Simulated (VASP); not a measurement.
# Cr2B (I4/mcm) in VASP: a series of runs

Runs on Cr2B. Level: PBEsol. Tasks: single point, relaxation of cell and atoms.

Everything below comes from runs of VASP 6.6.1. Logs are shortened: lines on timing, memory, paths and dates and some standing lists are left out, and cuts for length are marked.

## (1) The cell of the first run

It takes space group I4/mcm (No. 140, tetragonal). The conventional cell has a = 5.085 Å, b = 5.085 Å, c = 4.234 Å, α = 90.00°, β = 90.00°, γ = 90.00°. Within 2.9 Å of Cr (site symmetry m2m) lie 4 B at 2.17 Å and 11 Cr at 2.38 to 2.70 Å. Within 2.8 Å of B (site symmetry 422) lie 2 B at 2.12 Å and 8 Cr at 2.17 Å.

## (2) Single point, PBEsol

INCAR reads:

```
PREC = Accurate
ENCUT = 520
EDIFF = 1E-7
ISMEAR = 0
SIGMA = 0.1
LREAL = F
LASPH = T
NELM = 80
ALGO = Fast
ISIF = 2
LWAVE = F
LCHARG = F
GGA = PS
NBANDS = 36
```

KPOINTS reads:

```
Automatic mesh
0
Gamma
  12 12 12
```

POSCAR reads:

```
Cr2B
1.0
   -2.5427024097      2.5427024097      2.1170972606
    2.5427024097     -2.5427024097      2.1170972606
    2.5427024097      2.5427024097     -2.1170972606
Cr B
4 2
Direct
    0.6653880393      0.1653880393      0.8307760786
    0.1653880393      0.3346119607      0.5000000000
    0.3346119607      0.8346119607      0.1692239214
    0.8346119607      0.6653880393      0.5000000000
    0.2500000000      0.2500000000      0.0000000000
    0.7500000000      0.7500000000      0.0000000000
```

Potentials or basis: VASP PAW PBE potentials, release 64 (Cr_pv, B).

Run with:

```
$ cat potpaw_PBE.64/Cr_pv/POTCAR potpaw_PBE.64/B/POTCAR > POTCAR
$ mpirun -np 1 vasp_std > vasp.out
```

OUTCAR:

```text
PREC = Accurate
   ENCUT = 520
   EDIFF = 1E-7
   ISMEAR = 0
   LREAL = F
   LASPH = T
   NELM = 80
   ISIF = 2
   GGA = PS

 ion  position               nearest neighbor table
   1  0.665  0.165  0.831-   5 2.17   6 2.17   5 2.17   6 2.17   3 2.38   3 2.44   3 2.44   2 2.68
                             4 2.68   4 2.68   2 2.68   2 2.70   4 2.70   4 2.70   2 2.70
   2  0.165  0.335  0.500-   6 2.17   5 2.17   5 2.17   6 2.17   4 2.38   4 2.44   4 2.44   3 2.68
                             1 2.68   3 2.68   1 2.68   1 2.70   3 2.70   3 2.70   1 2.70
   3  0.335  0.835  0.169-   5 2.17   6 2.17   5 2.17   6 2.17   1 2.38   1 2.44   1 2.44   4 2.68
                             2 2.68   4 2.68   2 2.68   4 2.70   2 2.70   4 2.70   2 2.70
   4  0.835  0.665  0.500-   5 2.17   6 2.17   6 2.17   5 2.17   2 2.38   2 2.44   2 2.44   3 2.68
                             1 2.68   3 2.68   1 2.68   1 2.70   3 2.70   1 2.70   3 2.70
   5  0.250  0.250  0.000-   6 2.12   6 2.12   1 2.17   3 2.17   2 2.17   2 2.17   4 2.17   4 2.17
                             1 2.17   3 2.17
   6  0.750  0.750  0.000-   5 2.12   5 2.12   1 2.17   3 2.17   2 2.17   4 2.17   2 2.17   4 2.17
                             3 2.17   1 2.17

  LATTYP: Found a body centered tetragonal cell.
 ALAT       =     5.0854048194
 C/A-ratio  =     0.8326170033

  Lattice vectors:

 A1 = (  -2.5427024097,   2.5427024097,   2.1170972606)
 A2 = (   2.5427024097,  -2.5427024097,   2.1170972606)
 A3 = (   2.5427024097,   2.5427024097,  -2.1170972606)

Analysis of symmetry for initial positions (statically):
=====================================================================
 Subroutine PRICEL returns:
 Original cell was already a primitive cell.

 Routine SETGRP: Setting up the symmetry group for a
 body centered tetragonal supercell.

 Subroutine GETGRP returns: Found 16 space group operations
 (whereof  8 operations were pure point group operations)
 out of a pool of 16 trial point group operations.

The static configuration has the point symmetry C_4h.
 The point group associated with its full space group is D_4h.

Analysis of symmetry for dynamics (positions and initial velocities):
=====================================================================
 Subroutine PRICEL returns:
 Original cell was already a primitive cell.

 Routine SETGRP: Setting up the symmetry group for a
 body centered tetragonal supercell.

 Subroutine GETGRP returns: Found 16 space group operations
 (whereof  8 operations were pure point group operations)
 out of a pool of 16 trial point group operations.

The dynamic configuration has the point symmetry C_4h.
 The point group associated with its full space group is D_4h.

 Subroutine INISYM returns: Found 16 space group operations
 (whereof  8 operations are pure point group operations),
 and found     1 'primitive' translations

----------------------------------------------------------------------------------------

                                     Primitive cell

  volume of cell :      54.7510

  direct lattice vectors                    reciprocal lattice vectors
    -2.542702410  2.542702410  2.117097261     0.000000000  0.196641179  0.236172428
     2.542702410 -2.542702410  2.117097261     0.196641179  0.000000000  0.236172428
     2.542702410  2.542702410 -2.117097261     0.196641179  0.196641179  0.000000000

  length of vectors
     4.172861356  4.172861356  4.172861356     0.307319327  0.307319327  0.278092622

  position of ions in fractional coordinates (direct lattice)
     0.665388039  0.165388039  0.830776079
     0.165388039  0.334611961  0.500000000
     0.334611961  0.834611961  0.169223921
     0.834611961  0.665388039  0.500000000
     0.250000000  0.250000000  0.000000000
     0.750000000  0.750000000  0.000000000

  ion indices of the primitive-cell ions
   primitive index   ion index
                 1           1
                 2           2
                 3           3
                 4           4
                 5           5
                 6           6

----------------------------------------------------------------------------------------

 KPOINTS: Automatic mesh

Automatic generation of k-mesh.
 Grid dimensions read from file:
 generate k-points for:   12   12   12

 Generating k-lattice:

  Cartesian coordinates                     Fractional coordinates (reciprocal lattice)
     0.000000000  0.016386765  0.019681036     0.083333333  0.000000000  0.000000000
     0.016386765  0.000000000  0.019681036     0.000000000  0.083333333  0.000000000
     0.016386765  0.016386765  0.000000000     0.000000000  0.000000000  0.083333333

  Length of vectors
     0.025609944  0.025609944  0.023174385

  Shift w.r.t. Gamma in fractional coordinates (k-lattice)
     0.000000000  0.000000000  0.000000000

 Subroutine IBZKPT returns following result:
 ===========================================

 Found    163 irreducible k-points:

 Following reciprocal coordinates:
            Coordinates               Weight
  0.000000  0.000000  0.000000      1.000000
  0.083333  0.000000 -0.000000      8.000000
  0.166667 -0.000000  0.000000      8.000000
  0.250000  0.000000 -0.000000      8.000000
  0.333333 -0.000000  0.000000      8.000000
  0.416667  0.000000 -0.000000      8.000000
[... 16 lines left out ...]
  0.500000  0.166667  0.000000     16.000000
 -0.416667  0.166667  0.000000     16.000000
 [... further k-points ...]
   k-points           NKPTS =    163   k-points in BZ     NKDIM =    163   number of bands    NBANDS=     36
   number of dos      NEDOS =    301   number of ions     NIONS =      6
   total plane-waves  NPLWV =  32768
   dimension x,y,z NGX =    32 NGY =   32 NGZ =   32
   dimension x,y,z NGXF=    64 NGYF=   64 NGZF=   64
   ions per type =               4   2
   NGX,Y,Z   is equivalent  to a cutoff of  12.75, 12.75, 12.75 a.u.
   NGXF,Y,Z  is equivalent  to a cutoff of  25.50, 25.50, 25.50 a.u.
 SYSTEM =  unknown system
   PREC   = accura    normal or accurate (medium, high low for compatibility)
   ISTART =      0    job   : 0-new  1-cont  2-samecut
   ICHARG =      2    charge: 1-file 2-atom 10-const
   ISPIN  =      1    spin polarized calculation?
   LNONCOLLINEAR =      F non collinear calculations
   LSORBIT =      F    spin-orbit coupling
   LASPH  =      T    aspherical Exc in radial PAW
   ENCUT  =  520.0 eV  38.22 Ry    6.18 a.u.   7.76  7.76  7.76*2*pi/ulx,y,z
   NELM   =     80;   NELMIN=  2; NELMDL= -5     # of ELM steps
   EDIFF  = 0.1E-06   stopping-criterion for ELM
   LREAL  =      F    real-space projection
   EDIFFG = 0.1E-05   stopping-criterion for IOM
   NSW    =      0    number of steps for IOM
   IBRION =     -1    ionic relax: 0-MD 1-quasi-New 2-CG
   NFREE  =      0    steps in history (QN), initial steepest desc. (CG)
   ISIF   =      2    stress and relaxation
   ISYM   =      2    0-nonsym 1-usesym 2-fastsym
   POTIM  = 0.5000    time-step for ionic-motion
   TEBEG  =    0.0;   TEEND  =   0.0 temperature during run
   PSTRESS=    0.0 pullay stress
   NELECT =      54.0000    total number of electrons
   NUPDOWN=      -1.0000    fix difference up-down
   EMIN   =  10.00;   EMAX   =-10.00  energy-range for DOS
   EFERMI =   0.00;   METHOD = LEGACY
   ISMEAR =     0;   SIGMA  =   0.10  broadening in eV -4-tet -1-fermi 0-gaus
   EFERMI_NEDOS =   21; number of points for ismear=-14 and -15
   IALGO  =     68    algorithm
   IMIX   =      4    mixing-type and parameters
     AMIX     =   0.40;   BMIX     =  1.00
     AMIX_MAG =   1.60;   BMIX_MAG =  1.00
  volume/ion in A,a.u.               =       9.13        61.58
  Fermi-wavevector in a.u.,A,eV,Ry     =   1.629579  3.079458 36.130655  2.655528
  Thomas-Fermi vector in A             =   2.722022
   LORBIT       =      0    0 simple, 1 ext, 2 COOP (PROOUT), +10 PAW based schemes
   GGA     = PS    functional components
   LHFCALC =     F    Hartree Fock is set to
   AEXX    =    0.0000 exact exchange contribution
   IVDW    =     0    specifies the selected vdW correction
   LEPSILON=     F    determine dielectric tensor
   LRPA    =     F    only Hartree local field effects (RPA)
 non-spin polarized calculation
 RMM-DIIS sequential band-by-band and
 Gauss-broadening in eV      SIGMA  =   0.10
  energy-cutoff  :      520.00
  volume of cell :       54.75
 maximum number of plane-waves:      1495
   NGX = 15   NGY = 15   NGZ = 15

 number of electron      54.0000010 magnetization

 Free energy of the ion-electron system (eV)
  ---------------------------------------------------
  ext. energy  EPLUGINS =         0.00000000
  ---------------------------------------------------
  free energy    TOTEN  =       -57.58187382 eV

  energy without entropy =      -57.55568714  energy(sigma->0) =      -57.56878048

 E-fermi :  11.0310     XC(G=0): -13.9933

 val. band max:       11.0288036383   @ k =  -0.3333   0.4167   0.1667
 cond. band min:      11.0322663013   @ k =  -0.2500  -0.3333   0.2500
 fundamental gap:      0.0034626631
 Fermi energy:        11.0310355932

 k-point     1 :       0.0000    0.0000    0.0000
  band No.  band energies     occupation
      1     -32.1139      2.00000
      2     -32.0815      2.00000
      3     -32.0815      2.00000
      4     -32.0637      2.00000
      5     -32.0637      2.00000
      6     -31.9771      2.00000
[... 28 lines left out ...]
     35      14.9415      0.00000
     36      14.9415      0.00000

 k-point     2 :       0.0833    0.0000   -0.0000
  band No.  band energies     occupation
      1     -32.1304      2.00000
      2     -32.1110      2.00000
      3     -32.1060      2.00000
      4     -32.0333      2.00000
      5     -32.0262      2.00000
      6     -31.9666      2.00000
[... 28 lines left out ...]
     35      14.6872      0.00000
     36      14.7052      0.00000
[... 817 lines left out ...]
     35      13.5273      0.00000
     36      13.6694      0.00000

 k-point    24 :      -0.4167    0.1667    0.0000
  band No.  band energies     occupation
      1     -32.2087      2.00000
      2     -32.1538      2.00000
      3     -32.1287      2.00000
      4     -31.9852      2.00000
      5     -31.9332      2.00000
      6     -31.9071      2.00000
[... 28 lines left out ...]
     35      13.6614      0.00000
     36      14.2123      0.00000

 [... further k-points ...]

------------------------ aborting loop because EDIFF is reached ----------------------------------------

  FORCE on cell =-STRESS in cart. coord.  units (eV):
  Direction    XX          YY          ZZ          XY          YZ          ZX
  --------------------------------------------------------------------------------------
  -------------------------------------------------------------------------------------
  Total       -0.0908085     -0.0908085     -0.0907490      0.0000000      0.0000000      0.0000000
  in kB       -2.6573284     -2.6573284     -2.6555858      0.0000000      0.0000000      0.0000000
  external PRESSURE =      -2.6567475 kB  Pullay stress =       0.0000000 kB

 VOLUME and BASIS-vectors are now :
 -----------------------------------------------------------------------------
  energy-cutoff  :      520.00
  volume of cell :       54.75
      direct lattice vectors                 reciprocal lattice vectors
    -2.542702410  2.542702410  2.117097261     0.000000000  0.196641179  0.236172428
     2.542702410 -2.542702410  2.117097261     0.196641179  0.000000000  0.236172428
     2.542702410  2.542702410 -2.117097261     0.196641179  0.196641179  0.000000000

 POSITION                                       TOTAL-FORCE (eV/Angst)
 -----------------------------------------------------------------------------------
      0.84107      3.38377     -0.00000        -0.008204     -0.008204      0.000000
      1.70164      0.84107      0.00000         0.008204     -0.008204     -0.000000
      1.70164     -0.84107      2.11710         0.008204      0.008204     -0.000000
      0.84107      1.70164      2.11710        -0.008204      0.008204     -0.000000
      0.00000      0.00000      1.05855         0.000000      0.000000     -0.000000
      0.00000      0.00000      3.17565         0.000000      0.000000     -0.000000
 -----------------------------------------------------------------------------------
    total drift:                               -0.000000     -0.000000     -0.000000

  FREE ENERGIE OF THE ION-ELECTRON SYSTEM (eV)
  ---------------------------------------------------
  free  energy   TOTEN  =       -57.5818738203 eV

  energy  without entropy=      -57.5556871387  energy(sigma->0) =      -57.56878048
```

It took 5.8 min on 1 thread of Intel Xeon 6975P-C, shared host; peak memory 0.36 GiB.

Results:

```yaml
Free_energy: -57.5819 eV
Pressure: -0.3 GPa
Largest_force: 0.012 eV/Å
Band_gap_on_the_k_mesh: zero (band 27 reaches 11.35 eV, above the bottom of band 28 at 10.78 eV)
```

Forces in eV/Å, atoms in the order of the input:
```
Cr  -0.008 -0.008  0.000
Cr   0.008 -0.008  0.000
Cr   0.008  0.008  0.000
Cr  -0.008  0.008  0.000
B    0.000  0.000  0.000
B    0.000  0.000  0.000
```

Caveat: the PAW data sets were made with another functional, which shifts forces and pressure a little.

## (3) Single point, PBEsol (volume scaled by 1.03, then relaxed in part)

INCAR reads:

```
  ALGO = Fast
  EDIFF = 1E-6
  ENCUT = 520
  GGA = PS
  ISIF = 2
  ISMEAR = 0
  LASPH = True
  LCHARG = False
  LREAL = False
  LWAVE = False
  NBANDS = 36
  NELM = 60
  PREC = Accurate
  SIGMA = 0.1
```

KPOINTS reads:

```
k-points
0
Gamma
  12 12 12
```

POSCAR reads:

```
Cr2B
1.0
   -2.5676934777      2.5676934777      2.1383694850
    2.5676934777     -2.5676934777      2.1383694850
    2.5676934777      2.5676934777     -2.1383694850
Cr B
4 2
Direct
    0.6658745034      0.1658745034      0.8317490068
    0.1658745034      0.3341254966      0.5000000000
    0.3341254966      0.8341254966      0.1682509932
    0.8341254966      0.6658745034      0.5000000000
    0.2500000000      0.2500000000      0.0000000000
    0.7500000000      0.7500000000      0.0000000000
```

Potentials or basis: VASP PAW PBE potentials, release 64 (Cr_pv, B).

Run with:

```
$ cat potpaw_PBE.64/Cr_pv/POTCAR potpaw_PBE.64/B/POTCAR > POTCAR
$ mpirun -np 1 vasp_std > vasp.out
```

Run time: 6.4 min. Hardware: 1 thread of Intel Xeon 6975P-C, shared host; peak memory 0.37 GiB.

It converged, with:

| Quantity | Value |
| --- | --- |
| Free energy | -57.5341 eV |
| Pressure | -9.0 GPa |
| Largest force | 0.010 eV/Å |
| Band gap on the k mesh | zero (band 27 reaches 10.92 eV, above the bottom of band 28 at 10.39 eV) |

Forces in eV/Å, atoms in the order of the input:
```
Cr  -0.007 -0.007  0.000
Cr   0.007 -0.007  0.000
Cr   0.007  0.007  0.000
Cr  -0.007  0.007  0.000
B    0.000  0.000  0.000
B    0.000  0.000  0.000
```

Levels at points of the mesh, in eV from the Fermi level:
```csv
k point,band 25,band 26,band 27,band 28,band 29,band 30
"(0.00, 0.00, 0.00)",-0.70,-0.44,-0.10,0.25,0.25,0.71
"(0.50, 0.00, 0.00)",-1.15,-1.15,0.19,0.19,1.13,1.13
"(0.50, 0.50, 0.00)",-0.59,-0.48,-0.30,0.23,0.25,0.55
"(0.50, 0.50, 0.50)",-1.18,-1.08,-0.53,-0.09,0.29,0.29
```

Caveat: the cell differs from its parent crystal (volume scaled by 1.03, then relaxed in part); the PAW data sets were made with another functional, which shifts forces and pressure a little.

## (4) Relaxation of cell and atoms, PBEsol, target pressure 90 GPa, at which the enthalpy is minimised

This run uses another cell than the first one, of 7.49 Å³/atom, 0.821 times its volume.

INCAR reads:

```
  ALGO = Fast
  EDIFF = 1E-7
  EDIFFG = -0.008
  ENCUT = 600
  GGA = PS
  IBRION = 2
  ISIF = 3
  ISMEAR = 0
  LASPH = T
  LCHARG = F
  LREAL = F
  LWAVE = F
  NELM = 100
  NSW = 70
  PREC = Accurate
  PSTRESS = 900.0
  SIGMA = 0.1
```

KPOINTS is that of step 3.

POSCAR reads:

```
Cr2B
1.0
   -2.3808987546      2.3808987546      1.9814733599
    2.3808987546     -2.3808987546      1.9814733599
    2.3808987546      2.3808987546     -1.9814733599
Cr B
4 2
Direct
    0.6636886626      0.1636886626      0.8273773252
    0.1636886626      0.3363113374      0.5000000000
    0.3363113374      0.8363113374      0.1726226748
    0.8363113374      0.6636886626      0.5000000000
    0.2500000000      0.2500000000      0.0000000000
    0.7500000000      0.7500000000      0.0000000000
```

Run with:

```
$ cat potpaw_PBE.64/Cr_pv/POTCAR potpaw_PBE.64/B/POTCAR > POTCAR
$ mpirun -np 1 vasp_std > vasp.out
```

Wall time 11 min (1 thread of Intel Xeon 6975P-C (Granite Rapids), shared host); peak memory 0.35 GiB.

Results (log left out):

* Free energy: -55.2911 eV
* Relaxed volume: 7.52 Å³/atom
* Relaxed cell: a = 3.913 Å, b = 3.913 Å, c = 3.913 Å, α = 104.90°, β = 104.90°, γ = 119.05°
* Space group after relaxing (to 0.05 Å): I4/mcm (No. 140)
* Energy change on relaxing (the enthalpy is what falls): -19.3 meV/atom
* Ionic steps: 6
* Pressure after relaxing: 90.1 GPa
* Band gap on the k mesh: zero (band 27 reaches 14.43 eV, above the bottom of band 28 at 13.55 eV)

Forces on the atoms (eV/Å):
```
Cr  -0.001 -0.001  0.000
Cr   0.001 -0.001  0.000
Cr   0.001  0.001  0.000
Cr  -0.001  0.001  0.000
B    0.000  0.000  0.000
B    0.000  0.000  0.000
```

Stress tensor (GPa, compression positive):
```
90.09  0.00  0.00
 0.00 90.09  0.00
 0.00  0.00 90.00
```

The path:
```
step  energy change (eV)  largest force (eV/Å)  pressure (GPa)  volume (Å³)
   1              0.0000                0.1915           93.19        44.93
   2             -0.5245                0.1458           79.15        45.90
   3             -0.1469                0.0983           89.29        45.18
   4             -0.1434                0.1017           89.43        45.18
   5             -0.1013                0.0496           90.38        45.10
   6             -0.1159                0.0021           90.06        45.13
```

Final structure:
```cif
data_structure
_symmetry_space_group_name_H-M 'P 1'
_symmetry_Int_Tables_number 1
_cell_length_a 3.9127
_cell_length_b 3.9127
_cell_length_c 3.9127
_cell_angle_alpha 104.903
_cell_angle_beta 104.903
_cell_angle_gamma 119.055
_cell_volume 45.13
loop_
_atom_site_label
_atom_site_type_symbol
_atom_site_fract_x
_atom_site_fract_y
_atom_site_fract_z
_atom_site_occupancy
Cr1 Cr 0.66285 0.16285 0.82570 1
Cr2 Cr 0.16285 0.33715 0.50000 1
Cr3 Cr 0.33715 0.83715 0.17430 1
Cr4 Cr 0.83715 0.66285 0.50000 1
B1 B 0.25000 0.25000 0.00000 1
B2 B 0.75000 0.75000 0.00000 1
```

Levels at points of the mesh, in eV from the Fermi level:
| k point | band 23 | band 24 | band 25 | band 26 | band 27 | band 28 | band 29 | band 30 | band 31 | band 32 |
| --- | --- | --- | --- | --- | --- | --- | --- | --- | --- | --- |
| (0.00, 0.00, 0.00) | -3.13 | -2.43 | -0.91 | -0.47 | -0.23 | 0.25 | 0.25 | 1.10 | 1.72 | 1.72 |
| (0.50, 0.00, 0.00) | -2.59 | -2.59 | -1.16 | -1.16 | 0.15 | 0.15 | 1.45 | 1.45 | 1.88 | 1.88 |
| (0.50, 0.50, 0.00) | -2.46 | -1.89 | -0.89 | -0.64 | -0.48 | 0.39 | 0.40 | 0.80 | 1.88 | 2.41 |
| (0.50, 0.50, 0.50) | -1.80 | -1.57 | -1.57 | -1.18 | -0.69 | -0.29 | 0.32 | 0.32 | 1.51 | 2.32 |

Caveat: the cell is relaxed towards a set pressure, so the enthalpy falls and the energy may rise; the PAW data sets were made with another functional, which shifts forces and pressure a little.

## (5) Overview

| task | cell | cutoff (eV) | gap on the mesh (eV) | pressure (GPa) | largest force (eV/Å) |
| --- | --- | --- | --- | --- | --- |
| single point | a = 4.173 Å, angles 104.9, 104.9, 119.0°, 6 atoms | 520 | none | -0.3 | 0.01 |
| single point | a = 4.214 Å, angles 104.9, 104.9, 119.0°, 6 atoms | 520 | none | -9.0 | 0.01 |
| relaxation of cell and atoms | relaxed to 90 GPa from a = 3.907 Å, angles 104.9, 104.9, 119.0°, 6 atoms | 600 | none | 90.1 | - |

Alike in all rows: level PBEsol; potentials or basis VASP PAW PBE potentials, release 64 (Cr_pv, B); no spin polarisation; k mesh 12 × 12 × 12; smearing gaussian 0.1 eV.

Caveats: the PAW data sets were made with another functional, which shifts forces and pressure a little; the cell is relaxed towards a set pressure, so the enthalpy falls and the energy may rise (some runs).

Absolute energies hang on the potentials; compare differences alone.
